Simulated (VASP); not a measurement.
**VASP 6.6.1 run: KMgH₃**

INCAR

```
EDIFF = 1E-7
ENCUT = 520
NELM = 120
ISIF = 2
LWAVE = .FALSE.
PREC = Accurate
NBANDS = 15
NSW = 0
LREAL = .FALSE.
LASPH = .TRUE.
ISMEAR = -1
GGA = PE
IBRION = -1
SIGMA = 0.3
LCHARG = .FALSE.
```

KPOINTS

```
KPOINTS created by Atomic Simulation Environment
0
Gamma
6 6 6
0 0 0
```

POSCAR

```
K  Mg H
 1.0000000000000000
     3.9919940818000001    0.0000000000000000    0.0000000000000000
     0.0000000000000000    4.1860049941000002    0.0000000000000000
     0.0000000000000000    0.0000000000000000    3.9919940818000001
 K   Mg  H
   1   1   3
Cartesian
  0.0000000000000000  0.0000000000000000  0.0000000000000000
  1.9959970409000001  2.0930024970500001  1.9959970409000001
  0.0000000000000000  2.0930024970500001  1.9959970409000001
  1.9959970409000001  0.0000000000000000  1.9959970409000001
  1.9959970409000001  2.0930024970500001  0.0000000000000000
```

The recommended PBE PAW datasets give the neutral cell 14 valence electrons.

Command

```
mpirun -np 1 vasp_std
```

**Question.** Predict the outcome of this run.

**Answer.** It converged. Results: gap between bands v and c on the k mesh 2.35 eV; least direct gap on the k mesh 4.29 eV; pressure -0.8 GPa. Band v is the last that the valence electrons fill when counted band by band, and c is the next.

OSZICAR

```
N       E                     dE             d eps       ncg     rms          rms(c)
DAV:   1     0.526169953891E+02    0.52617E+02   -0.59110E+03  1200   0.817E+02
DAV:   2    -0.120869793803E+02   -0.64704E+02   -0.61329E+02  1459   0.200E+02
DAV:   3    -0.149877119431E+02   -0.29007E+01   -0.28912E+01  1902   0.335E+01
DAV:   4    -0.150853820766E+02   -0.97670E-01   -0.97658E-01  1522   0.508E+00
DAV:   5    -0.150867960731E+02   -0.14140E-02   -0.14140E-02  1841   0.602E-01    0.612E+00
DAV:   6    -0.142442247483E+02    0.84257E+00   -0.41521E-01  1515   0.347E+00    0.376E+00
DAV:   7    -0.139744614470E+02    0.26976E+00   -0.63266E-01  1599   0.391E+00    0.123E+00
DAV:   8    -0.139844344551E+02   -0.99730E-02   -0.48251E-02  1448   0.141E+00    0.236E-01
DAV:   9    -0.139859161822E+02   -0.14817E-02   -0.29777E-03  1667   0.325E-01    0.152E-01
DAV:  10    -0.139859016001E+02    0.14582E-04   -0.16237E-04  1531   0.770E-02    0.280E-02
DAV:  11    -0.139859019616E+02   -0.36150E-06   -0.15390E-05  1670   0.194E-02    0.627E-03
DAV:  12    -0.139859041098E+02   -0.21482E-05   -0.33109E-06  1474   0.128E-02    0.221E-03
DAV:  13    -0.139859041874E+02   -0.77555E-07   -0.15952E-07  1697   0.262E-03
   1 F= -.13985904E+02 E0= -.13983124E+02  d E =-.556096E-02
```

Standard output (part)

```
POSCAR found type information on POSCAR K MgH
 POSCAR found :  3 types and       5 ions
 LDA part: xc-table for (Slater+PW92), standard interpolation
 POSCAR, INCAR and KPOINTS ok, starting setup
 WAVECAR not read
 entering main loop
```

On sound settings PBE gives a gap of 2.35 eV on its mesh and a pressure of -0.8 GPa for the intended cell.

Time and hardware: the VASP run behind this (5 atoms in its input) needed 30 s (wall time) on one MPI rank of Intel Xeon Platinum 8488C. The host was shared with other jobs.
